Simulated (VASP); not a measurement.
# BaHCl (P4/nmm) in VASP: a series of runs

BaHCl is run at these levels: r2SCAN; tasks: single point.

Everything below comes from runs of VASP 6.6.1. Logs are shortened: lines on timing, memory, paths and dates and some standing lists are left out, and cuts for length are marked.

### 1 The cell of the first run

It takes space group P4/nmm (No. 129, tetragonal). The conventional cell has a = 4.313 Å, b = 4.313 Å, c = 7.076 Å, α = 90.00°, β = 90.00°, γ = 90.00°. Within 3.4 Å of Ba (site symmetry 4mm) lie 4 H at 2.61 Å and 5 Cl at 3.16 to 3.20 Å. H (site symmetry -4m2) has 4 Ba at 2.61 Å and 4 H at 3.05 Å and 4 Cl at 3.26 Å within 3.4 Å. Within 4.4 Å of Cl (site symmetry 4mm) lie 6 Ba at 3.16 to 3.91 Å and 4 H at 3.26 Å and 8 Cl at 3.75 to 4.31 Å.

### 2 Single point, r2SCAN

POSCAR reads:

```
BaHCl
1.0
    4.3134193700      0.0000000000      0.0000000000
    0.0000000000      4.3134193700      0.0000000000
    0.0000000000      0.0000000000      7.0764210700
Ba H Cl
2 2 2
Direct
    0.0000000000      0.5000000000      0.2075329106
    0.5000000000      0.0000000000      0.7924670894
    0.0000000000      0.0000000000      0.0000000000
    0.5000000000      0.5000000000      0.0000000000
    0.0000000000      0.5000000000      0.6545958991
    0.5000000000      0.0000000000      0.3454041009
```

INCAR.step1 reads:

```
SYSTEM = BaHCl
PREC = Accurate ; ENCUT = 520
ISMEAR = -1 ; SIGMA = 0.02
LREAL = .False. ; LASPH = .True.
NELM = 100 ; NBANDS = 27
GGA = PE ; ALGO = Normal
EDIFF = 1E-4 ; LWAVE = .True.
LCHARG = .False.
```

INCAR.step2 reads:

```
SYSTEM = BaHCl
PREC = Accurate ; ENCUT = 520
EDIFF = 1E-7 ; ISMEAR = -1
SIGMA = 0.02 ; LREAL = .False.
LASPH = .True. ; NELM = 100
ALGO = Normal ; ISIF = 2
LWAVE = .False. ; LCHARG = .False.
METAGGA = R2SCAN ; LMIXTAU = .True.
NBANDS = 27 ; ISTART = 1
```

KPOINTS reads:

```
regular mesh
0
Gamma
  6 6 4
  0 0 0
```

Potentials or basis: VASP PAW PBE potentials, release 64 (Ba_sv, H, Cl).

Run with:

```console
cat potpaw_PBE.64/Ba_sv/POTCAR potpaw_PBE.64/H/POTCAR potpaw_PBE.64/Cl/POTCAR > POTCAR
cp INCAR.step1 INCAR
mpirun -np 1 vasp_std > vasp.out
cp INCAR.step2 INCAR
mpirun -np 1 vasp_std > vasp.out
```

OUTCAR:

```text
SYSTEM = BaHCl
   PREC = Accurate
   ENCUT = 520
   EDIFF = 1E-7
   ISMEAR = -1
   LREAL = .False.
   LASPH = .True.
   NELM = 100
   ISIF = 2
   METAGGA = R2SCAN
   ISTART = 1

 ion  position               nearest neighbor table
   1  0.000  0.500  0.208-   3 2.61   4 2.61   3 2.61   4 2.61   5 3.16   6 3.20   6 3.20   6 3.20
                             6 3.20   2 4.23   2 4.23   2 4.23   2 4.23
   2  0.500  0.000  0.792-   3 2.61   4 2.61   4 2.61   3 2.61   6 3.16   5 3.20   5 3.20   5 3.20
                             5 3.20   1 4.23   1 4.23   1 4.23   1 4.23
   3  0.000  0.000  0.000-   1 2.61   2 2.61   1 2.61   2 2.61
   4  0.500  0.500  0.000-   1 2.61   2 2.61   2 2.61   1 2.61
   5  0.000  0.500  0.655-   1 3.16   2 3.20   2 3.20   2 3.20   2 3.20
   6  0.500  0.000  0.345-   2 3.16   1 3.20   1 3.20   1 3.20   1 3.20

  LATTYP: Found a simple tetragonal cell.
 ALAT       =     4.3134193700
 C/A-ratio  =     1.6405594873

  Lattice vectors:

 A1 = (   4.3134193700,   0.0000000000,   0.0000000000)
 A2 = (   0.0000000000,   4.3134193700,   0.0000000000)
 A3 = (   0.0000000000,   0.0000000000,   7.0764210700)

Analysis of symmetry for initial positions (statically):
=====================================================================
 Subroutine PRICEL returns:
 Original cell was already a primitive cell.

 Routine SETGRP: Setting up the symmetry group for a
 simple tetragonal supercell.

 Subroutine GETGRP returns: Found 16 space group operations
 (whereof  8 operations were pure point group operations)
 out of a pool of 16 trial point group operations.

The static configuration has the point symmetry D_2d.
 The point group associated with its full space group is D_4h.

Analysis of symmetry for dynamics (positions and initial velocities):
=====================================================================
 Subroutine PRICEL returns:
 Original cell was already a primitive cell.

 Routine SETGRP: Setting up the symmetry group for a
 simple tetragonal supercell.

 Subroutine GETGRP returns: Found 16 space group operations
 (whereof  8 operations were pure point group operations)
 out of a pool of 16 trial point group operations.

The dynamic configuration has the point symmetry D_2d.
 The point group associated with its full space group is D_4h.

 Subroutine INISYM returns: Found 16 space group operations
 (whereof  8 operations are pure point group operations),
 and found     1 'primitive' translations

----------------------------------------------------------------------------------------

                                     Primitive cell

  volume of cell :     131.6610

  direct lattice vectors                    reciprocal lattice vectors
     4.313419370  0.000000000  0.000000000     0.231834634  0.000000000  0.000000000
     0.000000000  4.313419370  0.000000000     0.000000000  0.231834634  0.000000000
     0.000000000  0.000000000  7.076421070     0.000000000  0.000000000  0.141314372

  length of vectors
     4.313419370  4.313419370  7.076421070     0.231834634  0.231834634  0.141314372

  position of ions in fractional coordinates (direct lattice)
     0.000000000  0.500000000  0.207532911
     0.500000000  0.000000000  0.792467089
     0.000000000  0.000000000  0.000000000
     0.500000000  0.500000000  0.000000000
     0.000000000  0.500000000  0.654595899
     0.500000000  0.000000000  0.345404101

  ion indices of the primitive-cell ions
   primitive index   ion index
                 1           1
                 2           2
                 3           3
                 4           4
                 5           5
                 6           6

----------------------------------------------------------------------------------------

 KPOINTS: regular mesh

Automatic generation of k-mesh.
 Grid dimensions read from file:
 generate k-points for:    6    6    4

 Generating k-lattice:

  Cartesian coordinates                     Fractional coordinates (reciprocal lattice)
     0.038639106  0.000000000  0.000000000     0.166666667  0.000000000  0.000000000
     0.000000000  0.038639106  0.000000000     0.000000000  0.166666667  0.000000000
     0.000000000  0.000000000  0.035328593     0.000000000  0.000000000  0.250000000

  Length of vectors
     0.038639106  0.038639106  0.035328593

  Shift w.r.t. Gamma in fractional coordinates (k-lattice)
     0.000000000  0.000000000  0.000000000

 Subroutine IBZKPT returns following result:
 ===========================================

 Found     30 irreducible k-points:

 Following reciprocal coordinates:
            Coordinates               Weight
  0.000000  0.000000  0.000000      1.000000
  0.166667  0.000000  0.000000      4.000000
  0.333333  0.000000  0.000000      4.000000
  0.500000  0.000000  0.000000      2.000000
  0.166667  0.166667  0.000000      4.000000
  0.333333  0.166667  0.000000      8.000000
[... 16 lines left out ...]
  0.333333  0.000000  0.500000      4.000000
  0.500000  0.000000  0.500000      2.000000
 [... further k-points ...]
   k-points           NKPTS =     30   k-points in BZ     NKDIM =     30   number of bands    NBANDS=     27
   number of dos      NEDOS =    301   number of ions     NIONS =      6
   total plane-waves  NPLWV =  55296
   dimension x,y,z NGX =    32 NGY =   32 NGZ =   54
   dimension x,y,z NGXF=    64 NGYF=   64 NGZF=  108
   ions per type =               2   2   2
   NGX,Y,Z   is equivalent  to a cutoff of  12.33, 12.33, 12.69 a.u.
   NGXF,Y,Z  is equivalent  to a cutoff of  24.67, 24.67, 25.37 a.u.
 SYSTEM =  BaHCl
   PREC   = accura    normal or accurate (medium, high low for compatibility)
   ISTART =      1    job   : 0-new  1-cont  2-samecut
   ICHARG =      0    charge: 1-file 2-atom 10-const
   ISPIN  =      1    spin polarized calculation?
   LNONCOLLINEAR =      F non collinear calculations
   LSORBIT =      F    spin-orbit coupling
   LASPH  =      T    aspherical Exc in radial PAW
   ENCUT  =  520.0 eV  38.22 Ry    6.18 a.u.   8.02  8.02 13.16*2*pi/ulx,y,z
   NELM   =    100;   NELMIN=  2; NELMDL=  0     # of ELM steps
   EDIFF  = 0.1E-06   stopping-criterion for ELM
   LREAL  =      F    real-space projection
   EDIFFG = 0.1E-05   stopping-criterion for IOM
   NSW    =      0    number of steps for IOM
   IBRION =     -1    ionic relax: 0-MD 1-quasi-New 2-CG
   NFREE  =      0    steps in history (QN), initial steepest desc. (CG)
   ISIF   =      2    stress and relaxation
   ISYM   =      2    0-nonsym 1-usesym 2-fastsym
   POTIM  = 0.5000    time-step for ionic-motion
   TEBEG  =    0.0;   TEEND  =   0.0 temperature during run
   PSTRESS=    0.0 pullay stress
   NELECT =      36.0000    total number of electrons
   NUPDOWN=      -1.0000    fix difference up-down
   EMIN   =  10.00;   EMAX   =-10.00  energy-range for DOS
   EFERMI =   0.00;   METHOD = LEGACY
   ISMEAR =    -1;   SIGMA  =   0.02  broadening in eV -4-tet -1-fermi 0-gaus
   EFERMI_NEDOS =   21; number of points for ismear=-14 and -15
   IALGO  =     38    algorithm
   IMIX   =      4    mixing-type and parameters
     AMIX     =   0.40;   BMIX     =  1.00
     AMIX_MAG =   1.60;   BMIX_MAG =  1.00
  volume/ion in A,a.u.               =      21.94       148.08
  Fermi-wavevector in a.u.,A,eV,Ry     =   1.062568  2.007962 15.361662  1.129050
  Thomas-Fermi vector in A             =   2.198023
   LORBIT       =      0    0 simple, 1 ext, 2 COOP (PROOUT), +10 PAW based schemes
   METAGGA = R2SCAN    functional components
   LHFCALC =     F    Hartree Fock is set to
   AEXX    =    0.0000 exact exchange contribution
   IVDW    =     0    specifies the selected vdW correction
   LEPSILON=     F    determine dielectric tensor
   LRPA    =     F    only Hartree local field effects (RPA)
 non-spin polarized calculation
  energy-cutoff  :      520.00
  volume of cell :      131.66
 maximum number of plane-waves:      3592
   NGX = 17   NGY = 17   NGZ = 27

 number of electron      35.9999998 magnetization

 Free energy of the ion-electron system (eV)
  ---------------------------------------------------
  ext. energy  EPLUGINS =         0.00000000
  ---------------------------------------------------
  free energy    TOTEN  =       -82.72176221 eV

  energy without entropy =      -82.72176221  energy(sigma->0) =      -82.72176221

 E-fermi :   1.4672     XC(G=0):  -9.3407

 val. band max:        1.0135857578   @ k =   0.0000   0.0000   0.5000
 cond. band min:       4.6093237809   @ k =   0.0000   0.0000   0.5000
 fundamental gap:      3.5957380232
 Fermi energy:         1.4672102396

 k-point     1 :       0.0000    0.0000    0.0000
  band No.  band energies     occupation
      1     -25.4790      2.00000
      2     -25.4057      2.00000
      3     -14.0903      2.00000
      4     -13.7308      2.00000
      5     -10.4764      2.00000
      6     -10.2411      2.00000
[... 19 lines left out ...]
     26       8.4009      0.00000
     27       8.5214      0.00000

 k-point     2 :       0.1667    0.0000    0.0000
  band No.  band energies     occupation
      1     -25.4667      2.00000
      2     -25.4031      2.00000
      3     -14.0917      2.00000
      4     -13.7906      2.00000
      5     -10.5705      2.00000
      6     -10.2636      2.00000
[... 19 lines left out ...]
     26       8.0885      0.00000
     27       8.7300      0.00000

 k-point     3 :       0.3333    0.0000    0.0000
  band No.  band energies     occupation
      1     -25.4383      2.00000
      2     -25.4014      2.00000
      3     -14.0855      2.00000
      4     -13.9234      2.00000
      5     -10.6361      2.00000
      6     -10.3831      2.00000
[... 19 lines left out ...]
     26       8.6333      0.00000
     27       9.1159      0.00000

 k-point     4 :       0.5000    0.0000    0.0000
  band No.  band energies     occupation
      1     -25.4123      2.00000
      2     -25.4123      2.00000
      3     -14.0371      2.00000
      4     -14.0371      2.00000
      5     -10.5508      2.00000
      6     -10.5508      2.00000
[... 19 lines left out ...]
     26       9.0747      0.00000
     27       9.5107      0.00000

 k-point     5 :       0.1667    0.1667    0.0000
  band No.  band energies     occupation
      1     -25.4552      2.00000
      2     -25.4000      2.00000
      3     -14.0811      2.00000
      4     -13.8223      2.00000
      5     -10.5837      2.00000
      6     -10.3765      2.00000
[... 19 lines left out ...]
     26       8.7232      0.00000
     27       8.8099      0.00000

 k-point     6 :       0.3333    0.1667    0.0000
  band No.  band energies     occupation
      1     -25.4291      2.00000
      2     -25.3971      2.00000
      3     -14.0501      2.00000
      4     -13.9036      2.00000
      5     -10.6060      2.00000
      6     -10.4648      2.00000
[... 444 lines left out ...]
      1     -25.4681      2.00000
      2     -25.4166      2.00000
      3     -14.1244      2.00000
      4     -13.7236      2.00000
      5     -10.5396      2.00000
      6     -10.2076      2.00000
[... 19 lines left out ...]
     26       8.0844      0.00000
     27       8.7249      0.00000

 k-point    22 :       0.1667    0.0000    0.5000
  band No.  band energies     occupation
      1     -25.4572      2.00000
      2     -25.4124      2.00000
      3     -14.1288      2.00000
      4     -13.7872      2.00000
      5     -10.5287      2.00000
      6     -10.2389      2.00000
[... 19 lines left out ...]
     26       8.7333      0.00000
     27       8.8817      0.00000

 k-point    23 :       0.3333    0.0000    0.5000
  band No.  band energies     occupation
      1     -25.4327      2.00000
      2     -25.4067      2.00000
      3     -14.1235      2.00000
      4     -13.9329      2.00000
      5     -10.4416      2.00000
      6     -10.2512      2.00000
[... 19 lines left out ...]
     26       8.9857      0.00000
     27       8.9938      0.00000

 k-point    24 :       0.5000    0.0000    0.5000
  band No.  band energies     occupation
      1     -25.4121      2.00000
      2     -25.4121      2.00000
      3     -14.0643      2.00000
      4     -14.0643      2.00000
      5     -10.2636      2.00000
      6     -10.2636      2.00000
[... 19 lines left out ...]
     26       8.4743      0.00000
     27       9.1709      0.00000

 [... further k-points ...]

------------------------ aborting loop because EDIFF is reached ----------------------------------------

  FORCE on cell =-STRESS in cart. coord.  units (eV):
  Direction    XX          YY          ZZ          XY          YZ          ZX
  --------------------------------------------------------------------------------------
  -------------------------------------------------------------------------------------
  Total        2.6605395      2.6605395      2.4113081      0.0000000      0.0000000      0.0000000
  in kB       32.3760048     32.3760048     29.3431177      0.0000000      0.0000000      0.0000000
  external PRESSURE =      31.3650424 kB  Pullay stress =       0.0000000 kB

 VOLUME and BASIS-vectors are now :
 -----------------------------------------------------------------------------
  energy-cutoff  :      520.00
  volume of cell :      131.66
      direct lattice vectors                 reciprocal lattice vectors
     4.313419370  0.000000000  0.000000000     0.231834634  0.000000000  0.000000000
     0.000000000  4.313419370  0.000000000     0.000000000  0.231834634  0.000000000
     0.000000000  0.000000000  7.076421070     0.000000000  0.000000000  0.141314372

 POSITION                                       TOTAL-FORCE (eV/Angst)
 -----------------------------------------------------------------------------------
      0.00000      2.15671      1.46859         0.000000      0.000000      0.021294
      2.15671      0.00000      5.60783         0.000000      0.000000     -0.021294
      0.00000      0.00000      0.00000         0.000000      0.000000     -0.000000
      2.15671      2.15671      0.00000        -0.000000      0.000000     -0.000000
      0.00000      2.15671      4.63220         0.000000      0.000000     -0.009183
      2.15671      0.00000      2.44422         0.000000      0.000000      0.009183
 -----------------------------------------------------------------------------------
    total drift:                                0.000000      0.000000     -0.000000

  FREE ENERGIE OF THE ION-ELECTRON SYSTEM (eV)
  ---------------------------------------------------
  free  energy   TOTEN  =       -82.7217622089 eV

  energy  without entropy=      -82.7217622089  energy(sigma->0) =      -82.72176221
```

Wall time 7 min (1 thread of Oxide Virtual Turin-like, shared host); peak memory 0.26 GiB.

Results:

```yaml
Free_energy: -82.7218 eV
Pressure: 3.1 GPa
Largest_force: 0.021 eV/Å
Band_gap_on_the_k_mesh: 3.60 eV
```

Forces on the atoms (eV/Å):
```
Ba   0.000  0.000  0.021
Ba   0.000  0.000 -0.021
H    0.000  0.000  0.000
H    0.000  0.000  0.000
Cl   0.000  0.000 -0.009
Cl   0.000  0.000  0.009
```

Levels at points of the mesh, in eV from the valence-band top:
```tsv
k point	band 15	band 16	band 17	band 18	band 19	band 20	band 21	band 22
(0.00, 0.00, 0.00)	-2.04	-2.04	-0.85	-0.66	4.19	4.97	5.46	5.46
(0.50, 0.00, 0.00)	-2.36	-2.36	-0.42	-0.42	5.28	5.28	5.63	5.63
(0.50, 0.50, 0.00)	-2.14	-2.14	-0.44	-0.44	4.90	4.90	7.81	7.81
(0.00, 0.00, 0.50)	-2.02	-2.02	-0.63	0.00	3.60	5.07	5.73	5.73
(0.50, 0.00, 0.50)	-2.44	-2.44	-0.24	-0.24	5.46	5.46	6.29	6.29
(0.50, 0.50, 0.50)	-2.12	-2.12	-0.45	-0.45	5.96	5.96	6.85	6.85
```

Caveat: the cell stands under pressure; the PAW data sets were made with another functional, which shifts forces and pressure a little; spin-orbit coupling is left out, which moves the levels of the heavy elements.

### 3 Single point, r2SCAN

This run uses another cell than the first one, of 22.41 Å³/atom.

POSCAR reads:

```
BaHCl
1.0
    4.3437965600      0.0000000000      0.0000000000
    0.0000000000      4.3437965600      0.0000000000
    0.0000000000      0.0000000000      7.1262566700
Ba H Cl
2 2 2
Direct
    0.0000000000      0.5000000000      0.2074732400
    0.5000000000      0.0000000000      0.7925267600
    0.0000000000      0.0000000000      0.0000000000
    0.5000000000      0.5000000000      0.0000000000
    0.0000000000      0.5000000000      0.6543161300
    0.5000000000      0.0000000000      0.3456838700
```

INCAR.step1 reads:

```
PREC = Accurate
ENCUT = 520
ISMEAR = -1
SIGMA = 0.02
LREAL = F
LASPH = T
NELM = 100
NBANDS = 27
GGA = PE
ALGO = Normal
EDIFF = 1E-4
LWAVE = T
LCHARG = F
```

INCAR.step2 reads:

```
PREC = Accurate
ENCUT = 520
EDIFF = 1E-6
ISMEAR = -1
SIGMA = 0.02
LREAL = F
LASPH = T
NELM = 100
ALGO = Normal
ISIF = 2
LWAVE = F
LCHARG = F
METAGGA = R2SCAN
LMIXTAU = T
NBANDS = 27
ISTART = 1
```

KPOINTS reads:

```
regular mesh
0
Gamma
  6 6 4
```

Potentials or basis: VASP PAW PBE potentials, release 64 (Ba_sv, H, Cl).

Run with:

```console
cat potpaw_PBE.64/Ba_sv/POTCAR potpaw_PBE.64/H/POTCAR potpaw_PBE.64/Cl/POTCAR > POTCAR
cp INCAR.step1 INCAR
mpirun -np 1 vasp_std > vasp.out
cp INCAR.step2 INCAR
mpirun -np 1 vasp_std > vasp.out
```

Wall time 6.2 min (1 thread of Oxide Virtual Turin-like, shared host); peak memory 0.26 GiB.

Results (log left out):

```yaml
Free_energy: -82.7690 eV
Pressure: 2.1 GPa
Largest_force: 0.023 eV/Å
Band_gap_on_the_k_mesh: 3.67 eV
```

Forces in eV/Å, atoms in the order of the input:
```
Ba   0.000  0.000  0.023
Ba   0.000  0.000 -0.023
H    0.000  0.000  0.000
H    0.000  0.000  0.000
Cl   0.000  0.000 -0.006
Cl   0.000  0.000  0.006
```

Stress tensor (GPa, compression positive):
```
2.19 0.00 0.00
0.00 2.19 0.00
0.00 0.00 2.03
```

Levels at points of the mesh, in eV from the valence-band top:
```csv
k point,band 14,band 15,band 16,band 17,band 18,band 19,band 20,band 21,band 22,band 23
"(0.00, 0.00, 0.00)",-2.19,-1.98,-1.98,-0.82,-0.57,4.25,4.97,5.48,5.48,5.66
"(0.50, 0.00, 0.00)",-2.61,-2.29,-2.29,-0.37,-0.37,5.30,5.30,5.65,5.65,6.13
"(0.50, 0.50, 0.00)",-2.46,-2.08,-2.08,-0.40,-0.40,4.89,4.89,7.79,7.79,7.99
"(0.00, 0.00, 0.50)",-2.55,-1.95,-1.95,-0.54,0.00,3.67,5.02,5.73,5.73,6.75
"(0.50, 0.00, 0.50)",-2.62,-2.35,-2.35,-0.20,-0.20,5.47,5.47,6.28,6.28,6.80
"(0.50, 0.50, 0.50)",-2.71,-2.06,-2.06,-0.40,-0.40,5.92,5.92,6.86,6.86,8.12
```

Caveat: the PAW data sets were made with another functional, which shifts forces and pressure a little; spin-orbit coupling is left out, which moves the levels of the heavy elements.

(Continued in part 2 of 3.)
